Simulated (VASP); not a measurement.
# SiP8 in VASP: notebook, part 2 of 2

VASP 6.6.1. Earlier steps stand in the parts before.

## 3. Single point, PBEsol

File INCAR:

```
PREC     = Accurate       # precision mode
ENCUT    = 400            # plane-wave cutoff, eV
EDIFF    = 1E-6           # SCF threshold, eV
ISMEAR   = 0              # smearing method
SIGMA    = 0.1            # smearing width, eV
LREAL    = False          # projectors in reciprocal space
LASPH    = True           # aspherical terms in the spheres
NELM     = 120            # most SCF steps
ALGO     = Normal         # electronic algorithm
ISIF     = 2              # what is computed and relaxed
LWAVE    = False          # write WAVECAR
LCHARG   = False          # write CHGCAR
LDIPOL   = True         
IDIPOL   = 3            
DIPOL    = 0.5 0.5 0.476
GGA      = PS             # functional
NBANDS   = 32             # bands
GGA_COMPAT= False        
NELMDL   = -8
```

File KPOINTS:

```
regular mesh
0
Gamma
  9 6 1
```

File POSCAR:

```
SiP8
1.0
    3.3174136595      0.0000000000      0.0000000000
   -1.6587068297      5.1453554183      0.0000000000
    0.0000000000      0.0000000000     26.7826170896
P Si
8 1
Direct
    0.8947174794      0.7894349588      0.3173700304
    0.3947174794      0.7894349588      0.3728857518
    0.6052825206      0.2105650412      0.3957263359
    0.1052825206      0.2105650412      0.4512420574
    0.8898548045      0.7795727665      0.4701754209
    0.4057847920      0.8114239880      0.5255361804
    0.6201780470      0.2404793977      0.5427967797
    0.1090828907      0.2182442067      0.5983788677
    0.3346688697      0.6687709441      0.6081731448
```

Potentials or basis: VASP PAW PBE potentials, release 64 (P, Si).

The run is started by

```console
cat potpaw_PBE.64/P/POTCAR potpaw_PBE.64/Si/POTCAR > POTCAR
mpirun -np 1 vasp_std > vasp.out
```

OUTCAR:

```text
PREC = Accurate
   ENCUT = 400
   EDIFF = 1E-6
   ISMEAR = 0
   LREAL = False
   LASPH = True
   NELM = 120
   ISIF = 2
   GGA = PS
   NELMDL = -8

 ion  position               nearest neighbor table
   1  0.895  0.789  0.317-   2 2.23   2 2.23
   2  0.395  0.789  0.373-   1 2.23   1 2.23   3 2.25
   3  0.605  0.211  0.396-   4 2.23   4 2.23   2 2.25
   4  0.105  0.211  0.451-   3 2.23   3 2.23   5 2.27
   5  0.890  0.780  0.470-   6 2.23   6 2.23   4 2.27
   6  0.406  0.811  0.526-   5 2.23   5 2.23   7 2.26   9 2.33
   7  0.620  0.240  0.543-   8 2.23   8 2.23   6 2.26
   8  0.109  0.218  0.598-   7 2.23   7 2.23   9 2.33
   9  0.335  0.669  0.608-   6 2.33   8 2.33

  LATTYP: Found a base centered orthorhombic cell.
 ALAT       =     3.3174136595
 B/A-ratio  =     3.1020282343
 C/A-ratio  =     8.0733426213

  Lattice vectors:

 A1 = (   1.6587068297,  -5.1453554183,   0.0000000000)
 A2 = (   1.6587068298,   5.1453554183,   0.0000000000)
 A3 = (   0.0000000000,   0.0000000000,  26.7826170896)

Analysis of symmetry for initial positions (statically):
=====================================================================
 Subroutine PRICEL returns:
 Original cell was already a primitive cell.

 Routine SETGRP: Setting up the symmetry group for a
 base centered orthorhombic supercell.

 Subroutine GETGRP returns: Found  1 space group operations
 (whereof  1 operations were pure point group operations)
 out of a pool of  8 trial point group operations.

The static configuration has the point symmetry C_1 .

Analysis of symmetry for dynamics (positions and initial velocities):
=====================================================================
 Subroutine PRICEL returns:
 Original cell was already a primitive cell.

 Routine SETGRP: Setting up the symmetry group for a
 base centered orthorhombic supercell.

 Subroutine GETGRP returns: Found  1 space group operations
 (whereof  1 operations were pure point group operations)
 out of a pool of  8 trial point group operations.

[... 172 lines left out ...]
 NGX is ok and might be reduce to    24
   NGX = 11   NGY = 17   NGZ = 87

 dipolmoment           0.000000      0.000000      0.526237 electrons x Angstroem

 number of electron      43.9999998 magnetization

 dipolmoment           0.000000      0.000000     -0.064704 electrons x Angstroem

 Free energy of the ion-electron system (eV)
  ---------------------------------------------------
  ext. energy  EPLUGINS =         0.00000000
  ---------------------------------------------------
  free energy    TOTEN  =       -49.62551665 eV

  energy without entropy =      -49.61265690  energy(sigma->0) =      -49.61908678

 E-fermi :  -0.8450     XC(G=0):  -4.1794

 val. band max:       -0.8507436766   @ k =  -0.3333   0.3333   0.0000
 cond. band min:      -0.7438431750   @ k =  -0.3333   0.1667   0.0000
 fundamental gap:      0.1069005016
 Fermi energy:        -0.8449789371

 k-point     1 :       0.0000    0.0000    0.0000
  band No.  band energies     occupation
      1     -16.5259      2.00000
      2     -15.2994      2.00000
      3     -14.1024      2.00000
      4     -13.2981      2.00000
      5     -10.1745      2.00000
      6     -10.0273      2.00000
[... 829 lines left out ...]
     31       2.2177      0.00000
     32       2.8131      0.00000

 [... further k-points ...]

------------------------ aborting loop because EDIFF is reached ----------------------------------------

 vacuum level on the upper side and lower side of the slab       (xc-potential included)        -0.491         0.183

  FORCE on cell =-STRESS in cart. coord.  units (eV):
  Direction    XX          YY          ZZ          XY          YZ          ZX
  --------------------------------------------------------------------------------------
  -------------------------------------------------------------------------------------
  Total       -4.9333488      2.0036775     -1.9853412     -0.0040644     -0.2694659      0.0024824
  in kB      -17.2895777      7.0221545     -6.9578926     -0.0142444     -0.9443793      0.0086997
  external PRESSURE =      -5.7417719 kB  Pullay stress =       0.0000000 kB

 VOLUME and BASIS-vectors are now :
 -----------------------------------------------------------------------------
  energy-cutoff  :      400.00
  volume of cell :      457.16
      direct lattice vectors                 reciprocal lattice vectors
     3.317413660  0.000000000  0.000000000     0.301439646  0.097175017  0.000000000
    -1.658706830  5.145355418  0.000000000     0.000000000  0.194350034  0.000000000
     0.000000000  0.000000000 26.782617090     0.000000000  0.000000000  0.037337651

 POSITION                                       TOTAL-FORCE (eV/Angst)
 -----------------------------------------------------------------------------------
      1.65871      4.06192      8.50000         0.000390      0.000500      1.201009
      0.00000      4.06192      9.98686         0.000217      0.056721     -1.048427
      1.65871      1.08343     10.59859        -0.002002      0.109637     -0.081163
      0.00000      1.08343     12.08544         0.001464     -0.193549     -0.092910
      1.65893      4.01118     12.59253        -0.000761      0.022797      0.014184
      0.00024      4.17506     14.07523         0.000257      0.012629     -0.023508
      1.65850      1.23735     14.53752         0.000440     -0.009744      0.044666
     -0.00013      1.12294     16.02615         0.000137      0.008242     -0.025130
      0.00094      3.44106     16.28847        -0.000142     -0.007233      0.011280
 -----------------------------------------------------------------------------------
    total drift:                                0.000055      0.000215     -0.000759

  FREE ENERGIE OF THE ION-ELECTRON SYSTEM (eV)
  ---------------------------------------------------
  free  energy   TOTEN  =       -49.6255166469 eV

  energy  without entropy=      -49.6126569047  energy(sigma->0) =      -49.61908678

 vacuum level on the upper side and lower side of the slab         3.717         4.403
```

stdout:

```text
POSCAR found type information on POSCAR P Si
 POSCAR found :  2 types and       9 ions
 scaLAPACK will be used
 -----------------------------------------------------------------------------
|                                                                             |
|                                                                             |
|     You enforced a specific xc type in the INCAR file but a different       |
[... 22 lines left out ...]
 -----------------------------------------------------------------------------

 POSCAR, INCAR and KPOINTS ok, starting setup
 FFT: planning ... GRIDC
 FFT: planning ... GRID_SOFT
 FFT: planning ... GRID
 WAVECAR not read
 entering main loop
```

It took 5.8 min on 1 thread of Intel Xeon 6975P-C (Granite Rapids), shared host; peak memory 0.49 GiB.

What came out:

* Free energy: -49.6255 eV
* Largest force: 1.201 eV/Å
* Band gap on the k mesh: zero (bands 22 and 23 overlap by 0.64 eV)

Forces on the atoms (eV/Å):
```
P    0.000  0.001  1.201
P    0.000  0.057 -1.048
P   -0.002  0.110 -0.081
P    0.001 -0.194 -0.093
P   -0.001  0.023  0.014
P    0.000  0.013 -0.024
P    0.000 -0.010  0.045
P    0.000  0.008 -0.025
Si   0.000 -0.007  0.011
```

Caveat: the PAW data sets were made with another functional, which shifts forces and pressure a little.

The gap in the log of VASP goes by the Fermi energy; the results here count the filled bands.